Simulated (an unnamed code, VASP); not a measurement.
# Zr3WC4 (Zr0.811W0.189C, cubic rock salt solid solution) in two plane-wave programs, part 3 of 3

One calculation is typed for both programs; each brings its own data sets. How far apart do they land? The cell is invented: As first built, before any earlier steps moved the atoms or strained the cell (in the runner's words): 1x1x1 conventional cells of the ZrC type (8 atoms: 4 C, 3 Zr, 1 W); Zr/W share their sites, the best of 600 random draws by like-pair counts in two shells; start lattice of ZrC; atoms moved at random by 0.02 A. It may not be a known or stable phase. Of the first pair: The two relaxations start from unlike cells of this crystal (the structure described is the unnamed code's start), so only their ends are compared.

VASP 6.6.1 and the unnamed code.

So far. Step 6 (VASP: single point, PBE, start cell, pair 2): The run ends at a pressure of -13.19 GPa, with forces up to 1.3 eV/Å.

## (7) Differences

What differs besides the data sets and the points named for the pairs above, as far as they apply: the data sets hold 262 valence electrons in the unnamed code (on its default PAW (the set named soft_2) files) and 238 in VASP; the cutoff is 420 eV in the unnamed code and 520 eV in VASP (PREC = Accurate, projectors in real space). Total energies have different zeros and are not compared.

Forces on 9 of the 32 atoms, those with the largest forces and the largest differences (eV/Å; atoms numbered as in POSCAR):

| atom | unnamed code x, y, z | VASP x, y, z |
| --- | --- | --- |
| C2 | 0.316, 1.016, 0.253 | 0.314, 1.003, 0.257 |
| C7 | 0.008, 1.190, -0.429 | 0.009, 1.174, -0.431 |
| C8 | 0.131, 0.841, 0.841 | 0.129, 0.842, 0.840 |
| C10 | -0.187, -0.812, 0.889 | -0.181, -0.799, 0.889 |
| C15 | 0.112, -0.571, -1.077 | 0.111, -0.586, -1.088 |
| Zr22 | -0.122, 0.533, 0.806 | -0.121, 0.559, 0.813 |
| Zr23 | 0.069, 0.516, 0.564 | 0.067, 0.557, 0.578 |
| Zr25 | 0.425, -0.361, 0.514 | 0.427, -0.396, 0.533 |
| Zr29 | -0.120, -0.877, -0.419 | -0.119, -0.916, -0.438 |

The forces differ by 12 meV/Å r.m.s., which is 2.8 % of the r.m.s. force of 0.449 eV/Å (both taken over all components).

## (8) the unnamed code: relaxation, PBE

This run makes the geometry at which the two programs are then compared. The cell compared in this pair holds 399.24 Å³, against 423.30 Å³ for the pair before.

The structure compared here is the end of the unnamed-code relaxation.

This is the run of step 5 again, met here at its other cell.

## (9) VASP: single point, PBE, relaxed cell, pair 3

The same cell, functional, mesh and smearing now go to VASP, with its own data sets.

Input file INCAR:

```
SYSTEM = Zr13W3C16
PREC = Accurate
ENCUT = 600
EDIFF = 1E-06
NELM = 120
ISMEAR = 1
SIGMA = 0.15
LREAL = Auto
ALGO = Normal
GGA = PE
NBANDS = 144
LASPH = .TRUE.
LORBIT = 11
LWAVE = .FALSE.
LCHARG = .FALSE.
ISIF = 2
GGA_COMPAT = .FALSE.
KPAR = 4
```

Input file POSCAR:

```
Zr13W3C16
1.0
    4.6401130000     -0.0002100000      0.0041580000
   -0.0004210000      9.2676400000      0.0033240000
    0.0083150000      0.0033240000      9.2840300000
C Zr W
16 13 3
Direct
    0.9997200000      0.0013900000      0.0000700000
    0.9988600000      0.2624600000      0.2512200000
    0.5020100000      0.0006600000      0.2515700000
    0.4992400000      0.2510100000      0.9943000000
    0.0000700000      0.0017000000      0.5005700000
    0.0023000000      0.2507900000      0.7482300000
    0.5006300000      0.0095900000      0.7495300000
    0.5014600000      0.2597000000      0.5080400000
    0.9985100000      0.4989200000      0.0088800000
    0.9985200000      0.7377800000      0.2510600000
    0.5244700000      0.4994500000      0.2556100000
    0.4991200000      0.7482300000      0.0015000000
    0.9968900000      0.4993300000      0.4960000000
    0.0008200000      0.7483700000      0.7485300000
    0.5009400000      0.4937400000      0.7412100000
    0.5011800000      0.7371000000      0.5002900000
    0.5002000000      0.0011800000      0.0001900000
    0.4992300000      0.2534400000      0.2507600000
    0.9991300000      0.9995200000      0.2514300000
    0.0000900000      0.2497400000      0.9984400000
    0.5007500000      0.0008800000      0.5001100000
    0.0005900000      0.0015700000      0.7495600000
    0.0016200000      0.2536600000      0.5014800000
    0.5004500000      0.4990200000      0.9961000000
    0.4991100000      0.7459400000      0.2507000000
    0.0000700000      0.7496800000      0.0007100000
    0.5007700000      0.7528700000      0.7502700000
    0.0015300000      0.4993700000      0.7496400000
    0.0013700000      0.7452300000      0.5001500000
    0.4992400000      0.2439000000      0.7486400000
    0.9769700000      0.4995600000      0.2425400000
    0.5096500000      0.5013800000      0.5142700000
```

Input file KPOINTS:

```
Automatic mesh
0
Gamma
5 3 3
0 0 0
```

Potentials, in the order of the species: C, Zr_sv and W (PBE family, release 64).

Started as:

```bash
$ mpirun -np 4 vasp_std
```

Numbers of over 12 decimals in the logs are rounded to 6 here.

Output:

```text
[... set-up lines as in an earlier step ...]
 entering main loop
       N       E                     dE             d eps       ncg     rms          rms(c)
DAV:   1     0.246445704550E+04    0.24645E+04   -0.13382E+05  6624   0.185E+03
DAV:   2    -0.692398290070E+02   -0.25337E+04   -0.24385E+04  7256   0.515E+02
DAV:   3    -0.356164212584E+03   -0.28692E+03   -0.27927E+03  9840   0.141E+02
DAV:   4    -0.377806152189E+03   -0.21642E+02   -0.21552E+02  9752   0.333E+01
[...]
DAV:  15    -0.318603106829E+03    0.15569E-04   -0.88351E-05  8416   0.288E-02    0.203E-02
DAV:  16    -0.318603106489E+03    0.33988E-06   -0.17943E-05  8024   0.129E-02    0.830E-03
DAV:  17    -0.318603106701E+03   -0.21216E-06   -0.34734E-06  6320   0.591E-03
   1 F= -.31860311E+03 E0= -.31860417E+03  d E =0.318599E-02
```

From OUTCAR (step 9):

```text
  Total       -0.3114503     -0.4079645     -0.3034972      0.0061538     -0.0269665      0.0167203
  in kB       -1.2498717     -1.6371900     -1.2179556      0.0246956     -0.1082184      0.0670999
  external PRESSURE =      -1.3683391 kB  Pullay stress =       0.0000000 kB

 POSITION                                       TOTAL-FORCE (eV/Angst)
 -----------------------------------------------------------------------------------
      4.63881      0.01267      0.00481        -0.000418      0.002343     -0.007026
      4.63680      2.43301      2.33736        -0.000324     -0.012735      0.006368
      2.33147      0.00685      2.33767        -0.000424     -0.000296      0.002453
      2.32469      2.32947      9.23402         0.002093     -0.004878      0.019540
      0.00449      0.01742      4.64731        -0.001552      0.000231     -0.000381
      0.01679      2.32672      6.94743         0.000980     -0.001569     -0.001670
      2.32921      0.09126      6.96077         0.000104     -0.024505      0.006230
      2.33095      2.40839      4.71961         0.003129     -0.005869     -0.009946
      4.63306      4.62363      0.08825         0.000485     -0.000877     -0.019913
      4.63502      6.83810      2.33745         0.001489      0.016918      0.003631
      2.43552      4.62946      2.37693         0.000233      0.005408      0.003584
      2.31567      6.93423      0.01849         0.002139      0.001203      0.002818
      4.62960      4.62905      4.61068         0.001692     -0.001026     -0.008514
      0.00971      6.93811      6.95187         0.001189      0.002287     -0.002102
[...]
-----------------------------------------------------------------------------------
    total drift:                                0.009240      0.007349      0.008284

  FREE ENERGIE OF THE ION-ELECTRON SYSTEM (eV)
  ---------------------------------------------------
  free  energy   TOTEN  =      -318.6031067014 eV

  energy  without entropy=     -318.6062926894  energy(sigma->0) =     -318.60416870

[... 2 further parts left out ...]
[key lines of the parts left out:]
E-fermi :   9.9055
```

The run ends at a pressure of -0.14 GPa, with forces up to 0.050 eV/Å.

## (10) Differences

What differs besides the data sets and the points named for the pairs above, as far as they apply: the data sets hold 262 valence electrons in the unnamed code (on its default PAW (the set named soft_2) files) and 238 in VASP; the cutoff is 420 eV in the unnamed code and 600 eV in VASP (PREC = Accurate, projectors in real space); the unnamed code's pressure holds a Pulay correction, VASP's none. Total energies have different zeros and are not compared.

Both answers:

| quantity | unnamed code | VASP | difference |
| --- | --- | --- | --- |
| pressure (GPa) | -0.07 | -0.14 | +0.06 |

The largest component of a force difference here is 46 meV/Å.

## (11) Outcome

| Property | Result |
| --- | --- |
| difference in volume (relaxation of cell and atoms, LDA) | -0.027 % |
| r.m.s. force difference (single point, PBE, start cell, pair 2) | 2.8 % of the r.m.s. force |
| r.m.s. force difference (single point, PBE, relaxed cell, pair 3) | 13 meV/Å |

What this shows: The r.m.s. force difference is 13 meV/Å (single point, PBE, relaxed cell, pair 3), beyond the 12 meV/Å picked in this series as the mark of a large difference. The data sets hold unlike numbers of valence electrons (66 in the unnamed code and 58 in VASP and 262 in the unnamed code and 238 in VASP), so part of the differences may come from the potentials. What causes the difference of the single point, PBE, relaxed cell, pair 3 pair stays open here. How closely two codes agree says nothing of how well the functional describes the real material.

[Lines on the potential files, build, host, timing and source positions are cut from VASP's logs without a mark.]

[Logs are printed without paths, hosts, clocks, repeated set-up lines and the standing remarks that a program may print on its own settings, such as how far it seeks lower states.]

[Hosts, paths, dates, database ids (printed as entryN), source tags and the programs' standing remarks are cut or masked in the printed files.]

[VASP runs that did not converge can be left out without a line of their own.]
